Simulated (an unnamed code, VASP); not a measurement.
# CrSiTe3 in two plane-wave programs

One calculation is typed for both programs; each brings its own data sets and cutoff. How far apart do they land? The cell is taken from a series of VASP runs on this material, whose earlier steps may have relaxed, scaled or displaced it; both programs get it as it stands.

Main program and level: unnamed code; plane waves, with VASP 6.6.1 beside it; single point at PBE, DFT+U.

### 1. The structure

The structure is trigonal, space group R-3 (No. 148). The conventional cell has a = 6.831 Å, b = 6.831 Å, c = 21.773 Å, α = 90.00°, β = 90.00°, γ = 120.00°. Cr has 6 Te at 2.79 to 2.80 Å nearest. Nearest to Si lie 1 Si at 2.27 Å and 3 Te at 2.53 Å. Nearest to Te lie 1 Si at 2.53 Å and 2 Cr at 2.79 to 2.80 Å. Nearest to Te lie 1 Si at 2.53 Å and 2 Cr at 2.79 to 2.80 Å. Farther neighbours and most contacts between anions are not listed.

### 2. VASP: single point, PBE, DFT+U

A single point gives forces, pressure and levels at one fixed geometry, so differences don't come from the geometry; what else differs is listed under the comparison.

Lines of VASP's logs that name or quote its potential files are left out.

The input, INCAR:

```
SYSTEM = CrSiTe3
PREC = Normal
ENCUT = 350
EDIFF = 1E-06
NELM = 150
ISMEAR = -1
SIGMA = 0.05
LREAL = Auto
ALGO = Normal
GGA = PE
NBANDS = 88
ISPIN = 2
MAGMOM = 3 -3 3 -3 0 0 0 0 0 0 0 0 0 0 0 0 0 0 0 0
LDAU = .TRUE.
LDAUTYPE = 2
LDAUL = 2 -1 -1
LDAUU = 3.5 0 0
LDAUJ = 0 0 0
LDAUPRINT = 1
LASPH = .TRUE.
LMAXMIX = 4
LORBIT = 11
LWAVE = .FALSE.
LCHARG = .FALSE.
KPAR = 4
AMIX = 0.2
BMIX = 1E-04
AMIX_MAG = 0.8
BMIX_MAG = 1E-04
```

The input, POSCAR:

```
CrSiTe3
1.0
    3.4152614328      1.9718021076      7.2576780084
   -3.4152614328      1.9718021076      7.2576780084
    0.0000000000     -7.8872084304     14.5153560168
Cr Si Te
4 4 12
Direct
    0.6661873000      0.6661873000      0.3330936500
    0.6661873000      0.6661873000      0.8330936500
    0.3338127000      0.3338127000      0.1669063500
    0.3338127000      0.3338127000      0.6669063500
    0.0522024200      0.0522024200      0.0261012100
    0.0522024200      0.0522024200      0.5261012100
    0.9477975800      0.9477975800      0.4738987900
    0.9477975800      0.9477975800      0.9738987900
    0.7211835100      0.0776504400      0.2198738950
    0.7211835100      0.0776504400      0.7198738950
    0.4397477900      0.7211835100      0.0388252200
    0.4397477900      0.7211835100      0.5388252200
    0.0776504400      0.4397477900      0.3605917550
    0.0776504400      0.4397477900      0.8605917550
    0.9223495600      0.5602522100      0.1394082450
    0.9223495600      0.5602522100      0.6394082450
    0.5602522100      0.2788164900      0.4611747800
    0.5602522100      0.2788164900      0.9611747800
    0.2788164900      0.9223495600      0.2801261050
    0.2788164900      0.9223495600      0.7801261050
```

The input, KPOINTS:

```
Automatic mesh
0
Gamma
6 6 3
0 0 0
```

Potentials, in the order of the species: Cr_pv, Si and Te (PBE family, release 64).

On the command line:

```bash
$ mpirun -np 4 vasp_std
```

Numbers of over 12 decimals in the logs are rounded to 6 here.

The program printed:

```text
[banner, memory and clock lines left out]
running    4 mpi-ranks, on    1 nodes
 distrk:  each k-point on    1 cores,    4 groups
 distr:  one band on    1 cores,    1 groups

 POSCAR found type information on POSCAR CrSiTe
 POSCAR found :  3 types and      20 ions
 LDA part: xc-table for (Slater+PW92), standard interpolation
|                                                                             |
|           W    W    AA    RRRRR   N    N  II  N    N   GGGG   !!!           |
|           W    W   A  A   R    R  NN   N  II  NN   N  G    G  !!!           |
|           W    W  A    A  R    R  N N  N  II  N N  N  G       !!!           |
|           W WW W  AAAAAA  RRRRR   N  N N  II  N  N N  G  GGG   !            |
|           WW  WW  A    A  R   R   N   NN  II  N   NN  G    G                |
|           W    W  A    A  R    R  N    N  II  N    N   GGGG   !!!           |
|                                                                             |
|     Your reciprocal lattice and k-lattice belong to different lattice       |
|     classes:                                                                |
|                                                                             |
|        The reciprocal lattice is base-centered monoclinic,                  |
|        whereas your k-lattice is rhombohedral (trigonal).                   |
|                                                                             |
|     Results are often still useful ...                                      |
|                                                                             |

 POSCAR, INCAR and KPOINTS ok, starting setup
 FFT: planning ... GRIDC
 FFT: planning ... GRID_SOFT
 FFT: planning ... GRID
 WAVECAR not read
 entering main loop
       N       E                     dE             d eps       ncg     rms          rms(c)
DAV:   1     0.774023131911E+03    0.77402E+03   -0.49102E+04 23248   0.976E+02
DAV:   2    -0.102089114518E+02   -0.78423E+03   -0.74916E+03 23624   0.250E+02
DAV:   3    -0.895203173127E+02   -0.79311E+02   -0.77620E+02 25408   0.755E+01
DAV:   4    -0.925512782888E+02   -0.30310E+01   -0.30035E+01 24176   0.146E+01
DAV:   5    -0.926685543331E+02   -0.11728E+00   -0.11718E+00 27184   0.310E+00    0.291E+01
DAV:   6    -0.931634583799E+02   -0.49490E+00   -0.52425E+01 26456   0.296E+01    0.255E+01
DAV:   7    -0.923029683022E+02    0.86049E+00   -0.13759E+01 26416   0.182E+01    0.147E+01
DAV:   8    -0.927609782845E+02   -0.45801E+00   -0.19948E+00 24448   0.574E+00    0.100E+01
DAV:   9    -0.927421495452E+02    0.18829E-01   -0.84444E-01 24632   0.320E+00    0.546E+00
DAV:  10    -0.928831689225E+02   -0.14102E+00   -0.39017E-01 25200   0.399E+00    0.237E+00
DAV:  11    -0.928926201734E+02   -0.94513E-02   -0.50633E-02 24952   0.108E+00    0.138E+00
DAV:  12    -0.928921340020E+02    0.48617E-03   -0.18358E-02 26432   0.662E-01    0.925E-01
DAV:  13    -0.928936996863E+02   -0.15657E-02   -0.48346E-03 25136   0.238E-01    0.473E-01
DAV:  14    -0.928934955102E+02    0.20418E-03   -0.10128E-03 25200   0.193E-01    0.196E-01
DAV:  15    -0.928935162871E+02   -0.20777E-04   -0.19188E-04 22432   0.474E-02    0.923E-02
DAV:  16    -0.928935148276E+02    0.14595E-05   -0.37965E-05 22632   0.199E-02    0.444E-02
DAV:  17    -0.928935115759E+02    0.32517E-05   -0.92959E-06 22568   0.965E-03    0.294E-02
DAV:  18    -0.928935102501E+02    0.13258E-05   -0.39287E-06 21264   0.857E-03    0.157E-02
DAV:  19    -0.928935091068E+02    0.11433E-05   -0.92427E-07 13376   0.290E-03    0.592E-03
DAV:  20    -0.928935086225E+02    0.48428E-06   -0.32268E-07 13104   0.266E-03
   1 F= -.92893509E+02 E0= -.92893460E+02  d E =-.977255E-04  mag=    -0.0000
```

Parts of OUTCAR (step 2):

```text
ion  position               nearest neighbor table
   1  0.666  0.666  0.333-  13 2.79   9 2.79  12 2.79  19 2.80  15 2.80  17 2.80
   2  0.666  0.666  0.833-  14 2.79  10 2.79  11 2.79  20 2.80  16 2.80  18 2.80
   3  0.334  0.334  0.167-  15 2.79  19 2.79  18 2.79   9 2.80  13 2.80  11 2.80
   4  0.334  0.334  0.667-  16 2.79  20 2.79  17 2.79  10 2.80  14 2.80  12 2.80
   5  0.052  0.052  0.026-   8 2.27  11 2.53  14 2.53   9 2.53
   6  0.052  0.052  0.526-   7 2.27  12 2.53  13 2.53  10 2.53
   7  0.948  0.948  0.474-   6 2.27  17 2.53  16 2.53  19 2.53
   8  0.948  0.948  0.974-   5 2.27  18 2.53  15 2.53  20 2.53
   9  0.721  0.078  0.220-   5 2.53   1 2.79   3 2.80
  10  0.721  0.078  0.720-   6 2.53   2 2.79   4 2.80
  11  0.440  0.721  0.039-   5 2.53   2 2.79   3 2.80
  12  0.440  0.721  0.539-   6 2.53   1 2.79   4 2.80
  13  0.078  0.440  0.361-   6 2.53   1 2.79   3 2.80
  14  0.078  0.440  0.861-   5 2.53   2 2.79   4 2.80
  15  0.922  0.560  0.139-   8 2.53   3 2.79   1 2.80
  16  0.922  0.560  0.639-   7 2.53   4 2.79   2 2.80
  17  0.560  0.279  0.461-   7 2.53   4 2.79   1 2.80
  18  0.560  0.279  0.961-   8 2.53   3 2.79   2 2.80
  19  0.279  0.922  0.280-   7 2.53   3 2.79   1 2.80
  20  0.279  0.922  0.780-   8 2.53   4 2.79   2 2.80

  LATTYP: Found a base centered monoclinic cell.
 ALAT       =    15.0415283299
 B/A-ratio  =     0.4541109597
 C/A-ratio  =     0.7865432545
 COS(beta)  =    -0.2621810848

 Subroutine GETGRP returns: Found  2 space group operations
 (whereof  2 operations were pure point group operations)

The static configuration has the point symmetry S_2 .

 Found     56 irreducible k-points:

   k-points           NKPTS =     56   k-points in BZ     NKDIM =     56   number of bands    NBANDS=     88

   dimension x,y,z NGX =    40 NGY =   40 NGZ =   80
   dimension x,y,z NGXF=    80 NGYF=   80 NGZF=  160

   ENCUT  =  350.0 eV  25.72 Ry    5.07 a.u.  12.60 12.60 25.20*2*pi/ulx,y,z

   NELECT =     136.0000    total number of electrons

 k-points in reciprocal lattice and weights: Automatic mesh
   0.00000000  0.00000000  0.00000000       0.009
   0.16666667  0.00000000  0.00000000       0.019
   0.00000000 -0.16666667  0.00000000       0.019
   0.33333333 -0.00000000  0.00000000       0.019
   0.00000000 -0.33333333  0.00000000       0.019
   0.50000000  0.00000000  0.00000000       0.009
   0.00000000  0.50000000  0.00000000       0.009
   0.16666667  0.16666667  0.00000000       0.019
   0.33333333  0.16666667  0.00000000       0.019
[...]
0.33333333  0.16666667 -0.33333333       0.019
  -0.16666667 -0.16666667  0.33333333       0.019

atom =   1  type =  1  l = 2

 onsite density matrix

spin component  1

  0.7854  0.1711 -0.0002  0.0023  0.0003
[...]
k-point     2 :       0.1667    0.0000    0.0000
  band No.  band energies     occupation
    ...
     64       4.2678      1.00000
     65       4.3413      1.00000
     66       4.3582      1.00000
     67       4.6197      1.00000
     68       4.7802      0.99999
     69       5.9034      0.00003
     70       6.1045      0.00000
     71       6.1328      0.00000
     72       6.3068      0.00000
     73       6.7933      0.00000
    ...

 k-point     3 :       0.0000   -0.1667    0.0000
  band No.  band energies     occupation
    ...
     64       4.2339      1.00000
     65       4.3020      1.00000
     66       4.4454      1.00000
     67       4.6161      1.00000
     68       4.7785      0.99999
     69       5.9813      0.00001
     70       6.0234      0.00000
     71       6.2072      0.00000
     72       6.2249      0.00000
     73       6.8040      0.00000
    ...

 k-point     4 :       0.3333   -0.0000    0.0000
  band No.  band energies     occupation
    ...
     64       4.1089      1.00000
     65       4.2060      1.00000
     66       4.2474      1.00000
     67       4.4279      1.00000
     68       4.6039      1.00000
     69       5.8973      0.00003
     70       6.0619      0.00000
     71       6.1149      0.00000
     72       6.1393      0.00000
     73       6.7524      0.00000
    ...

 k-point     5 :       0.0000   -0.3333    0.0000
  band No.  band energies     occupation
    ...
     64       4.0687      1.00000
     65       4.2300      1.00000
     66       4.2841      1.00000
     67       4.3945      1.00000
     68       4.5743      1.00000
     69       5.9100      0.00002
     70       5.9635      0.00001
     71       6.0961      0.00000
     72       6.1923      0.00000
     73       6.7765      0.00000
    ...

 k-point     6 :       0.5000    0.0000    0.0000
  band No.  band energies     occupation
    ...
     64       3.9379      1.00000
     65       3.9994      1.00000
     66       4.0571      1.00000
     67       4.4733      1.00000
     68       4.5481      1.00000
     69       5.9136      0.00002
     70       5.9725      0.00001
     71       6.0364      0.00000
     72       6.1511      0.00000
     73       6.7926      0.00000
    ...

 spin component 2
 k-point     1 :       0.0000    0.0000    0.0000
  band No.  band energies     occupation
    ...
     64       4.1696      1.00000
     65       4.4990      1.00000
     66       4.6220      1.00000
     67       4.9918      0.99955
     68       5.0022      0.99945
     69       5.9979      0.00000
     70       6.0747      0.00000
     71       6.1522      0.00000
     72       6.3346      0.00000
     73       6.8846      0.00000
    ...

  Total        6.2644197      5.5008510      8.2889849     -0.0020861      0.0382091     -0.2477428
  in kB       17.1129629     15.0270677     22.6436121     -0.0056989      0.1043785     -0.6767766
  external PRESSURE =      18.2612142 kB  Pullay stress =       0.0000000 kB

  energy-cutoff  :      350.00
  volume of cell :      586.50
      direct lattice vectors                 reciprocal lattice vectors
     3.415261433  1.971802108  7.257678008     0.146401677  0.084525047  0.045928372
    -3.415261433  1.971802108  7.257678008    -0.146401677  0.084525047  0.045928372
     0.000000000 -7.887208430 14.515356017     0.000000000 -0.084525047  0.022964186

 POSITION                                       TOTAL-FORCE (eV/Angst)
 -----------------------------------------------------------------------------------
      0.00000     -0.00000     14.50492        -0.000841     -0.017800     -0.009855
      0.00000     -3.94360     21.76260        -0.000841     -0.017800     -0.009855
      0.00000      0.00000      7.26812         0.000841      0.017800      0.009855
      0.00000     -3.94360     14.52579         0.000841      0.017800      0.009855
      0.00000      0.00000      1.13661         0.027235     -0.002498      0.009563
      0.00000     -3.94360      8.39428         0.027235     -0.002498      0.009563
      0.00000      0.00000     20.63643        -0.027235      0.002498     -0.009563
      0.00000     -3.94360     27.89411        -0.027235      0.002498     -0.009563
      2.19783     -0.15905      8.98923        -0.031522     -0.026629      0.301266
      2.19783     -4.10265     16.24691        -0.031522     -0.026629      0.301266
     -0.96118      1.98290      8.98923        -0.024384     -0.017537      0.364354
     -0.96118     -1.96070     16.24691        -0.024384     -0.017537      0.364354
     -1.23666     -1.82386      8.98923        -0.001411      0.045961      0.300392
     -1.23666     -5.76746     16.24691        -0.001411      0.045961      0.300392
      1.23666      1.82386     12.78381         0.001411     -0.045961     -0.300392
      1.23666     -2.11975     20.04148         0.001411     -0.045961     -0.300392
      0.96118     -1.98290     12.78381         0.024384      0.017537     -0.364354
      0.96118     -5.92651     20.04148         0.024384      0.017537     -0.364354
     -2.19783      0.15905     12.78381         0.031522      0.026629     -0.301266
     -2.19783     -3.78456     20.04148         0.031522      0.026629     -0.301266
 -----------------------------------------------------------------------------------
    total drift:                               -0.000000     -0.000000      0.000000

  FREE ENERGIE OF THE ION-ELECTRON SYSTEM (eV)
  ---------------------------------------------------
  free  energy   TOTEN  =       -92.8935086225 eV

  energy  without entropy=      -92.8934108971  energy(sigma->0) =      -92.89345976

 total charge
# of ion       s       p       d       tot
------------------------------------------
    1        0.253   6.212   4.044  10.509
    2        0.253   6.212   4.044  10.509
    3        0.253   6.212   4.044  10.509
    4        0.253   6.212   4.044  10.509
    5        0.773   0.861   0.000   1.634
    6        0.773   0.861   0.000   1.634
    7        0.773   0.861   0.000   1.634
    8        0.773   0.861   0.000   1.634
    9        1.381   1.999   0.035   3.415
   10        1.381   1.999   0.035   3.415
   11        1.380   2.002   0.035   3.418
   12        1.380   2.002   0.035   3.418
   13        1.381   1.999   0.035   3.415
   14        1.381   1.999   0.035   3.415
   15        1.381   1.999   0.035   3.415
   16        1.381   1.999   0.035   3.415
   17        1.380   2.002   0.035   3.418
   18        1.380   2.002   0.035   3.418
   19        1.381   1.999   0.035   3.415
   20        1.381   1.999   0.035   3.415
--------------------------------------------------
tot         20.676  52.295  16.594  89.565

 magnetization (x)
# of ion       s       p       d       tot
------------------------------------------
    1        0.043   0.040   3.398   3.481
    2       -0.043  -0.040  -3.398  -3.481
    3        0.043   0.040   3.398   3.481
    4       -0.043  -0.040  -3.398  -3.481
    5       -0.000   0.001   0.000   0.001
    6        0.000  -0.001   0.000  -0.001
    7       -0.000   0.001   0.000   0.001
    8        0.000  -0.001   0.000  -0.001
    9       -0.003  -0.133   0.004  -0.132
   10        0.003   0.133  -0.004   0.132
   11        0.000   0.001   0.000   0.001
   12       -0.000  -0.001  -0.000  -0.001
   13       -0.003  -0.133   0.004  -0.132
   14        0.003   0.133  -0.004   0.132
   15       -0.003  -0.133   0.004  -0.132
   16        0.003   0.133  -0.004   0.132
   17        0.000   0.001   0.000   0.001
   18       -0.000  -0.001  -0.000  -0.001
   19       -0.003  -0.133   0.004  -0.132
   20        0.003   0.133  -0.004   0.132
--------------------------------------------------
tot         -0.000   0.000   0.000  -0.000
```

The run ends at a pressure of 1.83 GPa, with forces up to 0.37 eV/Å.

(Part 1 of 2 ends here.)

[Lines on the potential files, build, host, timing and source positions are cut from VASP's logs without a mark.]

[Logs are printed without paths, hosts, clocks, repeated set-up lines and the standing remarks that a program may print on its own settings, such as how far it seeks lower states.]

[Hosts, paths, dates, database ids (printed as entryN), source tags and the programs' standing remarks are cut or masked in the printed files.]
